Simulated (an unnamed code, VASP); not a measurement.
# BiTeBr in two plane-wave programs, part 2 of 2

One calculation is typed for both programs; each brings its own data sets and cutoff. How far apart do they land? The cell is taken from a series of VASP runs on this material, whose earlier steps may have relaxed, scaled or displaced it; both programs get it as it stands.

VASP 6.6.1 and the unnamed code.

So far: The starting structure; VASP: zone-centre phonons, PBEsol with D3(BJ).

### Step 3. The unnamed code: zone-centre phonons, PBEsol with D3(BJ)

Level of this step: the unnamed code beside VASP: Kohn-Sham DFT, plane waves, PBEsol with D3(BJ) (unnamed code).

The unnamed code runs on its default PAW (the set named soft_2) files.

The same cell, functional, mesh and smearing now go to the unnamed code, which takes its cutoff from its data sets.

Input file input.yaml:

```yaml
crystal:
  lattice:
    - [4.2015126967, 0.0, 0.0]
    - [-2.1007563484, 3.6386167297, 0.0]
    - [0.0, 0.0, 6.2467915766]
  atoms:
    - { symbol: Bi, position: [0.0, 0.0, 0.0069424943] }
    - { symbol: Te, position: [0.3333333333, 0.6666666667, 0.2871186915] }
    - { symbol: Br, position: [0.6666666667, 0.3333333333, 0.7059388142] }
hamiltonian:
  xc: pbesol
  pseudopotentials: { kind: paw }
  dispersion: d3bj
kpoints:
  mp_grid: { grid: [6, 6, 4] }
scf:
  occupations: { method: gaussian, width: 0.03 }
phonons:
  method: dfpt
  qpoints: [[0, 0, 0]]
```

Launch:

```
$ dft run input.yaml --threads 4 --pin off --max-ram 9216MiB --backend cpu --events-out ev --progress --plain --runs-dir out
```

Numbers of over 12 decimals in the logs are rounded to 6 here.

Log:

```text
Engine: dft, x86_64-unknown-linux-gnu
Pseudopotentials: kind: paw
Pseudopotential: Bi, paw, valence charge 15, recommended cutoff 420 eV (normal), Bi.paw
Pseudopotential: Te, paw, valence charge 16, recommended cutoff 420 eV (normal), Te.paw
Pseudopotential: Br, paw, valence charge 7, recommended cutoff 420 eV (normal), Br.paw
Functional definition: PBEsol
  exchange = pbesol_x
  correlation = pbesol_c
Crystal: 3 atoms, lattice volume = 95.499 Å³
Basis set: ecut = 420 eV, 1851 PW (Γ), exchange–correlation on 60×60×90 points (8 copies of the dense FFT grid, shifted against one another)
Bands: 23, of which v1, the nominal top of the filled ones, is band 19 counted from 1 (18 counted from 0)
Symmetry: 6 space group operations
k-points: 47 of 144 (irreducible under 2 space group operations, time reversal used)
Non-local potential: Bi, projectors of the file, l = 0: 2, l = 1: 2, l = 2: 2, l = 3: 2
Non-local potential: Te, projectors of the file, l = 0: 2, l = 1: 2, l = 2: 2, l = 3: 2
Non-local potential: Br, projectors of the file, l = 0: 2, l = 1: 2, l = 2: 2
PAW form: soft (Blöchl's): semilocal exchange-correlation on the pseudo side does not see the compensation charge
PAW frozen core: Bi, regenerated for the run's functional, and the local potential with it (the file was generated under x = pbe(κ = 0.804, μ = 0.219515), c = pbe(β = 0.066725))
PAW frozen core: Te, regenerated for the run's functional, and the local potential with it (the file was generated under x = pbe(κ = 0.804, μ = 0.219515), c = pbe(β = 0.066725))
PAW frozen core: Br, regenerated for the run's functional, and the local potential with it (the file was generated under x = pbe(κ = 0.804, μ = 0.219515), c = pbe(β = 0.066725))
PAW one-centre angular grid: Bi, 590 points (default); XC on 64 Gauss nodes
PAW one-centre angular grid: Te, 590 points (default); XC on 64 Gauss nodes
PAW one-centre angular grid: Br, 110 points (default); XC on 64 Gauss nodes
Initial density: superposition of atomic densities (neutral atoms: chi_scale 0, normalization atom), corrected by the library's trained network
Initial wavefunctions: pseudopotential atomic-orbital guess
Functional: x = pbesol(κ = 0.804, μ = 0.123457), c = pbesol(β = 0.046)
SCF iter   1: F=—  HF=-21882.459571 eV  |F-HF|=—  |Δ(HF+E_count)|=         —  Δρ=2.01e-3  dr2=6.44e-3  ethr=1.77e-3  ⟨swp⟩=7.4  Hψ=5589  notcnv=0
preconditioner: auto → Resta (q_TF=auto, 2.340 Å⁻¹)  ε∞=4.2  [insulator: Δε(μ)=0.905 eV  Ē_g=8.992 eV  σ=0.030 eV  W_gap=1.00  n_scr=22 (ndim 8)  ℏωp=16.1 eV  f_vac=0.024  D(μ)=0.00/eV (n_scr^D=0)  ε∞_Penn≈4.2]
SCF iter   2: F=—  HF=-21882.456122 eV  |F-HF|=—  |Δ(HF+E_count)|=   3.45e-3  Δρ=1.10e-3  dr2=1.14e-3  ethr=1.69e-5  ⟨swp⟩=2.0  Hψ=2294  notcnv=0
SCF iter   3: F=—  HF=-21882.456095 eV  |F-HF|=—  |Δ(HF+E_count)|=   2.77e-5  Δρ=3.35e-4  dr2=1.20e-4  ethr=3.01e-6  ⟨swp⟩=2.0  Hψ=1739  notcnv=0
SCF iter   4: F=—  HF=-21882.456116 eV  |F-HF|=—  |Δ(HF+E_count)|=   2.18e-5  Δρ=1.34e-4  dr2=2.25e-5  ethr=3.17e-7  ⟨swp⟩=2.4  Hψ=1658  notcnv=0
SCF iter   5: F=—  HF=-21882.456128 eV  |F-HF|=—  |Δ(HF+E_count)|=   1.15e-5  Δρ=2.64e-5  dr2=8.32e-7  ethr=5.93e-8  ⟨swp⟩=3.0  Hψ=1974  notcnv=0
SCF iter   6: F=—  HF=-21882.456131 eV  |F-HF|=—  |Δ(HF+E_count)|=   3.05e-6  Δρ=1.15e-5  dr2=2.48e-7  ethr=2.19e-9  ⟨swp⟩=2.0  Hψ=1974  notcnv=0
SCF iter   7: F=—  HF=-21882.456131 eV  |F-HF|=—  |Δ(HF+E_count)|=   6.45e-8  Δρ=2.84e-6  dr2=1.16e-8  ethr=6.53e-10  ⟨swp⟩=2.0  Hψ=1504  notcnv=0
SCF iter   8: F=—  HF=-21882.456131 eV  |F-HF|=—  |Δ(HF+E_count)|=   1.76e-8  Δρ=7.60e-7  dr2=7.07e-10  ethr=3.05e-11  ⟨swp⟩=2.8  Hψ=1809  notcnv=0
SCF iter   9: F=—  HF=-21882.456131 eV  |F-HF|=—  |Δ(HF+E_count)|=  8.59e-10  Δρ=2.37e-7  dr2=7.40e-11  ethr=1.86e-12  ⟨swp⟩=2.0  Hψ=1974  notcnv=0
SCF iter  10: F=-21882.456131 eV  HF=-21882.456131 eV  |F-HF|=1.46e-11  |Δ(HF+E_count)|=  7.28e-12  Δρ=6.37e-8  dr2=4.89e-12  ethr=1.00e-12  ⟨swp⟩=7.0  Hψ=5825  notcnv=0
SCF 1 converged in 10 iterations: F = -21882.456131 eV  dr2 = 4.89e-12
  greatest PAW one-centre occupation: 0.998 electrons in one spin orbital (limit 2), on the Te atom at site 1 (counted from 0), in its partial waves of l = 2
DFPT response loops at Γ: preconditioner auto → Resta (q_TF=auto, 2.340 Å⁻¹)  ε∞=8.1 (no band partly filled); β = 1.00, the filter's whole step (`scf.mixing.beta` (0.50) is not read by the response loops at its default; to damp them type it under 1.00, their step now; it binds the ground state too); Broyden in place of MSR1
SCF converged after 10 iterations
Free energy (F): -21882.456131 eV
Harris-Foulkes:  -21882.456131 eV  (|F-HF|=1.46e-11)
Internal energy: -21882.456131 eV  (E = F + TS)
E sigma→0 (E₀):  -21882.456131 eV
Fermi energy:    8.109695 eV
--- Per-component energies (eV) ---
  E_band       = -403.843723
  E_kinetic    = 616.575818
  E_local      = -3360.561801  (includes V_loc(G=0)·N_el)
  E_nonlocal   = 326.321312
  E_hartree    = 1522.762522
  E_xc         = -536.041855
  E_vxc        = -353.127005  (∫ρ·V_xc dr)
  E_paw        = -17296.517796  (= ΣΔE_a)
  E_vpaw       = -678.576422  (= ΣTr[D̂ρ^β])
  E_aug_tail   = -0.000660  (compensation charges beyond the density's cutoff)
  E_ewald      = -3154.455122
  E_disp       = -1.095387  (pairwise vdW)
  E_core_change = 0.556838  (= ΣΔE_core)
  E_smearing   = -0.000000  (= −TS)
  E_closure    = -0.000000  (closes the sum)
  Σ components = -21882.456131   (vs F -21882.456131, Δ=0.00e0)
--- Band table (eV; the first three rows and the last of 47) ---
  k-point 0: bands = [... 15 lower, 5.3143, 6.4411, 6.6889, 6.6889, 9.2333, 9.8923, 9.8923, 13.9017]
  k-point 1: bands = [... 15 lower, 5.2914, 6.7965, 6.7965, 7.0571, 8.9732, 9.6692, 9.6692, 13.4187]
  k-point 2: bands = [... 15 lower, 5.2705, 6.9129, 6.9129, 7.6493, 8.5701, 9.4485, 9.4485, 13.0259]
  k-point 46: bands = [... 15 lower, 4.2724, 5.1306, 6.1153, 6.8616, 9.6756, 10.5210, 11.0648, 12.4758]
--- Phonons (Γ-DFPT): 6 representative perturbations + reference, on 47 of 144 k-points (Σ response iterations 19) ---
  k mesh reduced under 2 symmetry operations, with k and −k counted as one. Each operation leaves every solved perturbation unchanged. A smaller set is not used because it would not reduce the number of displacements times k-points to solve
  ASR residual: 6.411e-5 → 0.000e0 eV/Å²; symmetrization residual: 2.873e-5 eV/Å²
  pairwise dispersion correction: d3bj (s6 = 1.0, s8 = 2.9491, a1 = 0.4466, a2_bohr = 6.1742), with the weights of each atom's references fixed at the reference crystal's, and the forces and stress that the weights' published response gives there kept as a pressure on the atom's counted neighbours (hamiltonian.dispersion)
  ASR residual per site (eV/Å²): 6.41e-5 4.79e-5 7.90e-6
  Γ frequencies (cm⁻¹): 0.00 0.00 0.00 80.39 80.39 114.76 119.70 119.70 164.48
  non-analytic LO–TO correction: not included (Born effective charges unavailable; polar crystals: no LO–TO splitting at Γ)
--- Phonons (arbitrary-q DFPT): 1 explicit q-point ---
  q = [0, 0, 0] (of the zone-centre solve; hermiticity 5.99e-6, symmetrization 1.35e-6): -0.00 0.00 0.00 80.39 80.39 114.76 119.70 119.70 164.48
  sum rule: each row above includes the acoustic sum rule's correction from the zone centre's row sums; it moved no ω² by more than (0.32 cm⁻¹)²
```

The job ended after 7.3 s (4 threads of AMD EPYC 9R45 (Zen 5), shared host; peak memory 0.8 GiB; 26 s of CPU time).

### Step 4. Side by side

Known differences besides the potentials themselves: the data sets hold 38 valence electrons in the unnamed code (default PAW (the set named soft_2) files) and 28 in VASP; the cutoff is 420 eV in the unnamed code and 450 eV in VASP; the unnamed code makes its cores anew for this functional, VASP keeps those of its PBE data sets; VASP leaves aspherical gradient terms in its spheres out (LASPH is not set), the unnamed code keeps them; the unnamed code takes the dispersion share of the force constants at frozen C6 weights, VASP differentiates the full forces; VASP uses finite displacements, the unnamed code perturbation theory. Total energies have different zeros and are not compared.

The two programs side by side:

| quantity | unnamed code | VASP | difference |
| --- | --- | --- | --- |
| optical mode 1 to 2 (cm⁻¹) | 80.4 | 80.8 | -0.52 % |
| optical mode 3 (cm⁻¹) | 114.8 | 115.0 | -0.19 % |
| optical mode 4 to 5 (cm⁻¹) | 119.7 | 120.1 | -0.35 % |
| optical mode 6 (cm⁻¹) | 164.5 | 165.0 | -0.34 % |

Modes are paired by rising frequency and degeneracy, not by their patterns, so a pair may still set unlike modes beside each other.

### Step 5. Results

- r.m.s. difference of the optical zone-centre modes, each program's sorted by frequency (zone-centre phonons, PBEsol with D3(BJ)): 0.42 cm⁻¹
- difference in optical mode 1 to 2 (zone-centre phonons, PBEsol with D3(BJ)): -0.5 %

In words: The r.m.s. difference of the optical zone-centre modes, each program's sorted by frequency is 0.42 cm⁻¹ (zone-centre phonons, PBEsol with D3(BJ)). Among the rows given in per cent, the largest difference of the zone-centre phonons, PBEsol with D3(BJ) pair is in optical mode 1 to 2, -0.5 %. Such differences can come from data sets, numerical settings and the points named under the comparisons, not from the functional's error against experiment.

[Lines on the potential files, build, host, timing and source positions are cut from VASP's logs without a mark.]

[Logs are printed without paths, hosts, clocks, repeated set-up lines and the standing remarks that a program may print on its own settings, such as how far it seeks lower states.]

[Hosts, paths, dates, database ids (printed as entryN), source tags and the programs' standing remarks are cut or masked in the printed files.]
